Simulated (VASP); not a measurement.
# Ga15As16H (a cell with a defect) in VASP: notebook

The runs below take Ga15As16H (a cell with a defect) through single point, with PBE.

Program: VASP 6.6.1. These are calculated values, not measurements. Logs are shortened: lines on timing, memory, paths and dates and some standing lists are left out, and cuts for length are marked.

**1. The cell of the first run**

The cell holds a defect, 32 atoms: a = 9.812 Å, b = 9.812 Å, c = 9.812 Å, α = 109.47°, β = 109.47°, γ = 109.47°.

**2. Single point, PBE, collinear spin**

Input file INCAR:

```
PREC = Accurate
ENCUT = 400
EDIFF = 1E-6
ISMEAR = -1
SIGMA = 0.01
LREAL = Auto
LASPH = T
NELM = 200
ALGO = Normal
ISIF = 2
LWAVE = F
LCHARG = T
ISPIN = 2
MAGMOM = 0 0 0 0.01 0.01 0.01 0 0.01 0 0 0.01 0 0 0 0 0 0 0.04 0.01 0.2 0.05 0.01 0.04 0 0.01 0.06 0.03 0.02 0 0.01 0 0
LORBIT = 11
NUPDOWN = 1.0
GGA = PE
LELF = T
LVHAR = T
NELECT = 277.0
NBANDS = 164
GGA_COMPAT = F
```

Input file KPOINTS:

```
Automatic mesh
0
Gamma
  1 1 1
  0.25 0.25 0.25
```

Input file POSCAR:

```
Ga15As16H
1.0
   -5.6649742041      5.6649742041     -5.6649742041
    5.6649742041      5.6649742041      5.6649742041
    5.6649742041     -5.6649742041     -5.6649742041
Ga As H
15 16 1
Direct
    0.0159935793      0.0113783704      0.0088131750
    0.0035187283      0.2515516343      0.7577247386
   -0.0004218985      0.5079034765      0.4998277118
    0.0090302933      0.7566471899      0.2528298302
    0.2563056223      0.0036657483      0.7472892040
    0.2537965241      0.4869076339      0.2491186669
    0.2497089027      0.7483910728     -0.0001028222
    0.4997421621     -0.0012176653      0.5000259433
    0.4897795926      0.2496744616      0.2485455653
    0.5072106149      0.5023445430     -0.0086070642
    0.5040927122      0.7376076435      0.7502488754
    0.7454713679     -0.0064175827      0.2419494895
    0.7497765037      0.2485587920      0.0002423382
    0.7418320057      0.5010157359      0.7515213552
    0.7512505017      0.7505769121      0.5001276061
    0.0042517746     -0.0006489731      0.7495026260
   -0.0201922174      0.2509027727      0.4997783285
    0.0053972988      0.4999751721      0.2491690288
   -0.0000706802      0.7500069008     -0.0026248896
    0.2561223670      0.0120448244      0.5002664229
    0.2510823722      0.2455071780      0.2768773312
    0.2576982761      0.5009302542      0.0028552100
    0.2559792368      0.7506023177      0.7507527246
    0.5003275603      0.0000023688      0.2486559329
    0.5024802779      0.2524809445      0.0028618279
    0.4752498870      0.4691201349      0.7239128505
    0.4998450186      0.7460993116      0.4998034774
    0.7546628515     -0.0021251095     -0.0030926047
    0.7518010883      0.2511454871      0.7513948901
    0.7476069369      0.4994854414      0.4999120209
    0.7546843950      0.7498606950      0.2505884521
    0.1350390333      0.2534356527      0.4997707402
```

Potentials or basis: VASP PAW PBE potentials, release 64 (Ga_d, As, H).

Started as:

```bash
$ cat potpaw_PBE.64/Ga_d/POTCAR potpaw_PBE.64/As/POTCAR potpaw_PBE.64/H/POTCAR > POTCAR
$ mpirun -np 1 vasp_std > vasp.out
```

OUTCAR:

```text
PREC = Accurate
   ENCUT = 400
   EDIFF = 1E-6
   ISMEAR = -1
   LREAL = Auto
   LASPH = T
   NELM = 200
   ISIF = 2
   ISPIN = 2
   LORBIT = 11
   NUPDOWN = 1.0
   GGA = PE
   NELECT = 277.0

 ion  position               nearest neighbor table
   1  0.016  0.011  0.009-  21 2.43  16 2.47  19 2.48  28 2.48
   2  0.004  0.252  0.758-  29 2.45  22 2.45  16 2.45  17 2.46
   3  1.000  0.508  0.500-  30 2.45  18 2.46  23 2.46  17 2.46
   4  0.009  0.757  0.253-  20 2.45  19 2.46  31 2.47  18 2.49
   5  0.256  0.004  0.747-  20 2.45  25 2.46  16 2.47  23 2.49
   6  0.254  0.487  0.249-  21 2.47  27 2.47  22 2.48  18 2.48
[... 11 lines left out ...]
  18  0.005  0.500  0.249-   3 2.46  13 2.47   6 2.48   4 2.49
  19  1.000  0.750  0.997-   7 2.45   4 2.46  14 2.46   1 2.48
  20  0.256  0.012  0.500-   8 2.44   5 2.45   4 2.45
  21  0.251  0.246  0.277-   1 2.43   9 2.44   6 2.47
  22  0.258  0.501  0.003-   2 2.45   7 2.46   6 2.48  10 2.48
  23  0.256  0.751  0.751-   3 2.46   7 2.47  11 2.48   5 2.49
  24  0.500  0.000  0.249-  12 2.45   7 2.46   8 2.47   9 2.49
  25  0.502  0.252  0.003-  13 2.45   5 2.46   9 2.46  10 2.48
  26  0.475  0.469  0.724-  10 2.43  14 2.44  11 2.47
  27  0.500  0.746  0.500-  15 2.45  11 2.47   6 2.47   8 2.48
  28  0.755  0.998  0.997-  12 2.45  13 2.47  11 2.48   1 2.48
  29  0.752  0.251  0.751-   2 2.45  13 2.46   8 2.47  14 2.49
  30  0.748  0.499  0.500-   3 2.45  15 2.45   9 2.48  14 2.48
  31  0.755  0.750  0.251-  12 2.45  15 2.46   4 2.47  10 2.47
  32  0.135  0.253  0.500-  17 1.52

  LATTYP: Found a body centered cubic cell.
 ALAT       =    11.3299484082

  Lattice vectors:

 A1 = (  -5.6649742041,   5.6649742041,  -5.6649742041)
 A2 = (   5.6649742041,   5.6649742041,   5.6649742041)
 A3 = (   5.6649742041,  -5.6649742041,  -5.6649742041)

Analysis of symmetry for initial positions (statically):
=====================================================================
 Subroutine PRICEL returns:
 Original cell was already a primitive cell.

 Routine SETGRP: Setting up the symmetry group for a
 body centered cubic supercell.

 Subroutine GETGRP returns: Found  1 space group operations
 (whereof  1 operations were pure point group operations)
 out of a pool of 48 trial point group operations.

The static configuration has the point symmetry C_1 .

Analysis of symmetry for dynamics (positions and initial velocities):
=====================================================================
 Subroutine PRICEL returns:
 Original cell was already a primitive cell.

[... 199 lines left out ...]
  ext. energy  EPLUGINS =         0.00000000
  ---------------------------------------------------
  free energy    TOTEN  =      -124.08250304 eV

  energy without entropy =     -124.08211149  energy(sigma->0) =     -124.08230727

 E-fermi :   3.6239     XC(G=0):  -9.4546

 val. band max:        3.5653520105   @ k =   0.2500   0.2500   0.2500
 cond. band min:       3.6824681547   @ k =   0.2500   0.2500   0.2500
 fundamental gap:      0.1171161442
 Fermi energy:         3.7751864677

 spin component 1

 k-point     1 :       0.2500    0.2500    0.2500
  band No.  band energies     occupation
      1     -11.3209      1.00000
      2     -11.2889      1.00000
      3     -11.2832      1.00000
      4     -11.2788      1.00000
      5     -11.2750      1.00000
      6     -11.2711      1.00000
[... 142 lines left out ...]
    149       5.8783      0.00000
    150       5.8912      0.00000
 Fermi energy:         3.6239100826

 spin component 2

 k-point     1 :       0.2500    0.2500    0.2500
  band No.  band energies     occupation
      1     -11.3187      1.00000
      2     -11.2861      1.00000
      3     -11.2809      1.00000
      4     -11.2781      1.00000
      5     -11.2738      1.00000
      6     -11.2698      1.00000
[... 142 lines left out ...]
    149       5.8938      0.00000
    150       5.9123      0.00000
 [bands above 150 left out]

------------------------ aborting loop because EDIFF is reached ----------------------------------------

  FORCE on cell =-STRESS in cart. coord.  units (eV):
  Direction    XX          YY          ZZ          XY          YZ          ZX
  --------------------------------------------------------------------------------------
  -------------------------------------------------------------------------------------
  Total       20.0022880     17.8541185     20.1692094     -1.6784436     -1.5204251     -1.5106294
  in kB       44.0693309     39.3364528     44.4370947     -3.6979714     -3.3498226     -3.3282406
  external PRESSURE =      42.6142928 kB  Pullay stress =       0.0000000 kB

 VOLUME and BASIS-vectors are now :
 -----------------------------------------------------------------------------
  energy-cutoff  :      400.00
  volume of cell :      727.20
      direct lattice vectors                 reciprocal lattice vectors
    -5.664974204  5.664974204 -5.664974204     0.000000000  0.088261655 -0.088261655
     5.664974204  5.664974204  5.664974204     0.088261655  0.088261655  0.000000000
     5.664974204 -5.664974204 -5.664974204     0.088261655  0.000000000 -0.088261655

 POSITION                                       TOTAL-FORCE (eV/Angst)
 -----------------------------------------------------------------------------------
      0.02378      0.10513     -0.07607        -0.004831     -0.002885      0.007226
      5.69759     -2.84752     -2.88739        -0.000729     -0.000547      0.000569
      0.04619      5.70833     -5.61684        -0.001287     -0.000436     -0.002993
      5.66750      2.90527      2.80296         0.003567     -0.001474     -0.015152
      2.80218     -2.76064     -5.66457        -0.013998     -0.002052      0.006368
      2.73182      2.78482     -0.09068         0.005488     -0.009770     -0.003111
[... 24 lines left out ...]
      1.39225      7.10363     -1.44690        -0.007565     -0.000438     -0.002579
      3.50190     -0.63049     -2.16047        -0.050680      0.053923     -0.049007
 -----------------------------------------------------------------------------------
    total drift:                               -0.044555      0.023266     -0.063625

  FREE ENERGIE OF THE ION-ELECTRON SYSTEM (eV)
  ---------------------------------------------------
  free  energy   TOTEN  =      -124.0825030427 eV

  energy  without entropy=     -124.0821114877  energy(sigma->0) =     -124.08230727

 total charge

# of ion       s       p       d       tot
------------------------------------------
    1        0.880   0.798   9.994  11.671
    2        0.871   0.818   9.995  11.684
    3        0.871   0.816   9.994  11.681
    4        0.877   0.793   9.992  11.662
    5        0.877   0.794   9.992  11.663
    6        0.880   0.781   9.992  11.653
[... 24 lines left out ...]
   31        1.200   1.622   0.030   2.852
   32        0.529   0.021   0.000   0.549
--------------------------------------------------
tot         33.026  37.628 150.380 221.034

 magnetization (x)

# of ion       s       p       d       tot
------------------------------------------
    1       -0.001  -0.001   0.001  -0.000
    2       -0.000  -0.000   0.000  -0.000
    3       -0.001   0.001   0.002   0.002
    4       -0.001   0.011   0.004   0.014
    5       -0.001   0.010   0.004   0.013
    6        0.000   0.013   0.002   0.016
[... 24 lines left out ...]
   31       -0.000   0.004   0.000   0.004
   32       -0.000   0.000   0.000  -0.000
--------------------------------------------------
tot          0.023   0.513   0.031   0.567
```

stdout:

```text
POSCAR found type information on POSCAR GaAsH
 POSCAR found :  3 types and      32 ions
 scaLAPACK will be used
 LDA part: xc-table for (Slater+PW92), standard interpolation
 POSCAR, INCAR and KPOINTS ok, starting setup
 FFT: planning ... GRIDC
 FFT: planning ... GRID_SOFT
 FFT: planning ... GRID
 WAVECAR not read
 entering main loop
 the old and the new charge density differ
 old charge density:   276.00000 new  277.00000
    0.125E+01
```

It took 18 min on 1 thread of Intel Xeon 8259CL, shared host; peak memory 0.8 GiB.

What came out:

```yaml
Free_energy: -124.0825 eV
Largest_force: 0.089 eV/Å
Net_moment: 1.00 μB per cell
Site_moments: Ga -0.00, +0.00, +0.01, +0.02 (each value once); As +0.00, +0.01, +0.04, +0.20, +0.05, +0.06, +0.03, +0.02 (each value once); H -0.00 μB
Valence_electrons_inside_the_program's_atomic_spheres: Ga 11.67, 11.68, 11.66, 11.65 (each value once); As 2.85, 2.90, 2.84, 2.79, 2.80 (each value once); H 0.55
```

Forces on the atoms (eV/Å):
```
Ga  -0.005 -0.003  0.007
Ga  -0.001 -0.001  0.001
Ga  -0.001  0.000 -0.003
Ga   0.004 -0.001 -0.015
Ga  -0.014 -0.002  0.006
Ga   0.005 -0.010 -0.003
Ga  -0.006  0.002  0.003
Ga  -0.001 -0.009  0.004
Ga   0.000 -0.005 -0.005
Ga   0.006 -0.007 -0.002
Ga  -0.007 -0.006 -0.003
Ga   0.006 -0.002  0.004
Ga   0.000  0.002 -0.006
Ga  -0.003  0.001  0.002
Ga   0.004 -0.004  0.006
As   0.002 -0.001 -0.007
As   0.047 -0.040  0.042
As  -0.011  0.010  0.008
As   0.005 -0.003  0.000
As   0.013  0.013  0.014
As   0.013 -0.001 -0.010
As  -0.005  0.007 -0.003
As   0.008  0.006 -0.011
As   0.001  0.002  0.007
As   0.003  0.000  0.005
As  -0.011 -0.006  0.018
As  -0.003  0.001 -0.004
As  -0.004  0.004 -0.001
As   0.012  0.003  0.000
As   0.002 -0.003  0.000
As  -0.008  0.000 -0.003
H   -0.051  0.054 -0.049
```

Caveat: the k points lie up to 0.78 Å⁻¹ apart; the cell carries a net charge on a neutralising background, which shifts energy and pressure; the cell is charged against a uniform background, so pressure and absolute levels hang on convention; the total moment is fixed, so each spin has its own Fermi level.

**3. Single point, PBE, collinear spin**

Input file INCAR:

```
PREC = Accurate ; ENCUT = 400
EDIFF = 1E-6 ; ISMEAR = -1
SIGMA = 0.01 ; LREAL = Auto
LASPH = True ; NELM = 200
ALGO = Normal ; ISIF = 2
LWAVE = False ; LCHARG = False
ISPIN = 2 ; MAGMOM = 0.01 0 0 0.01 0.01 0.01 0.01 0.01 0.01 0.01 0.01 0 0.01 0.01 0.01 0.04 0.01 0.04 0.03 0.2 0.2 0.04 0.04 0.01 0.03 0.21 0.03 0.04 0.01 0.01 0.04 0
LORBIT = 11 ; NUPDOWN = 2.0
GGA = PE ; NBANDS = 164
GGA_COMPAT = False
```

KPOINTS is that of step 2.

Input file POSCAR:

```
Ga15As16H
1.0
   -5.6649742041      5.6649742041     -5.6649742041
    5.6649742041      5.6649742041      5.6649742041
    5.6649742041     -5.6649742041     -5.6649742041
Ga As H
15 16 1
Direct
    0.0088238513      0.0037403997      0.0076586292
    0.0011042216      0.2485958395      0.7575458941
    0.0011881490      0.5057081094      0.5003954910
    0.0087927933      0.7558304970      0.2554688689
    0.2537937178      0.0008383658      0.7451233264
    0.2535329555      0.4931822676      0.2524788077
    0.2499214779      0.7483687668      0.0001445998
    0.4962089899     -0.0008372250      0.5003707995
    0.4961670295      0.2484829088      0.2509918896
    0.5013310962      0.4965006450     -0.0069754933
    0.5014465174      0.7411804394      0.7483616096
    0.7443500902     -0.0083862440      0.2433476459
    0.7501564093      0.2486682434      0.0007082256
    0.7456619289      0.4979078401      0.7496997370
    0.7501787176      0.7490599249      0.5004884232
    0.0041597574     -0.0017093893      0.7511704548
   -0.0192117700      0.2487354745      0.5005461677
    0.0039277349      0.4993210043      0.2500615557
    0.0003027991      0.7483041966      0.0000611558
    0.2544155476      0.0172280158      0.5001852699
    0.2544079017      0.2483904434      0.2691277910
    0.2542205847      0.4989327556      0.0015523218
    0.2542838402      0.7497735446      0.7507262688
    0.4999467193     -0.0019745115      0.2498615661
    0.5006460387      0.2487106706      0.0007596393
    0.4859342233      0.4800274935      0.7318524463
    0.5004625717      0.7487569354      0.5003795130
    0.7532110953     -0.0021627674     -0.0008244145
    0.7502407669      0.2485392452      0.7509135913
    0.7502543522      0.4992346554      0.5003019824
    0.7532312885      0.7474080069      0.2496345940
    0.1349794484      0.2486657386      0.5006685547
```

Potentials or basis: VASP PAW PBE potentials, release 64 (Ga_d, As, H).

Started as:

```bash
$ cat potpaw_PBE.64/Ga_d/POTCAR potpaw_PBE.64/As/POTCAR potpaw_PBE.64/H/POTCAR > POTCAR
$ mpirun -np 1 vasp_std > vasp.out
```

It took 18 min on 1 thread of Intel Xeon 8259CL, shared host; peak memory 0.8 GiB.

It converged, with:

```
Free energy                                           : -127.6892 eV
Pressure                                              : 2.5 GPa
Largest force                                         : 0.092 eV/Å
Net moment                                            : 2.00 μB per cell
Site moments                                          : Ga +0.02, +0.00, +0.01 (each value once); As +0.04, +0.03, +0.20, +0.01 (each value once); H -0.00 μB
Valence electrons inside the program's atomic spheres : Ga 11.65, 11.68, 11.66 (each value once); As 2.83, 2.88, 2.84, 2.77 (each value once); H 0.55
```

Forces in eV/Å, atoms in the order of the input:
```
Ga   0.000 -0.003  0.002
Ga  -0.002 -0.002  0.004
Ga   0.009 -0.007  0.007
Ga   0.002 -0.001  0.004
Ga   0.006  0.002  0.000
Ga   0.008  0.001 -0.001
Ga   0.008 -0.001  0.002
Ga  -0.007  0.008  0.000
Ga   0.000  0.005 -0.007
Ga  -0.002 -0.004 -0.007
Ga   0.000  0.008  0.013
Ga   0.002 -0.007  0.003
Ga  -0.001 -0.004  0.008
Ga  -0.005  0.006  0.003
Ga  -0.001 -0.010  0.002
As   0.006  0.000  0.000
As   0.036 -0.054  0.045
As  -0.012  0.012 -0.009
As  -0.001 -0.003  0.001
As   0.007  0.013  0.005
As   0.001 -0.003 -0.008
As   0.003  0.003 -0.004
As  -0.005  0.004 -0.008
As  -0.002 -0.007  0.006
As   0.003 -0.004  0.005
As  -0.015 -0.006  0.000
As   0.005 -0.004 -0.004
As   0.000  0.004 -0.003
As   0.008 -0.008 -0.008
As   0.000 -0.001 -0.006
As   0.001  0.009  0.007
H   -0.052  0.055 -0.052
```

Stress tensor (GPa, compression positive):
```
 2.46 -0.36  0.36
-0.36  2.46 -0.36
 0.36 -0.36  2.45
```

Caveat: the k points lie up to 0.78 Å⁻¹ apart; the total moment is fixed, so each spin has its own Fermi level.
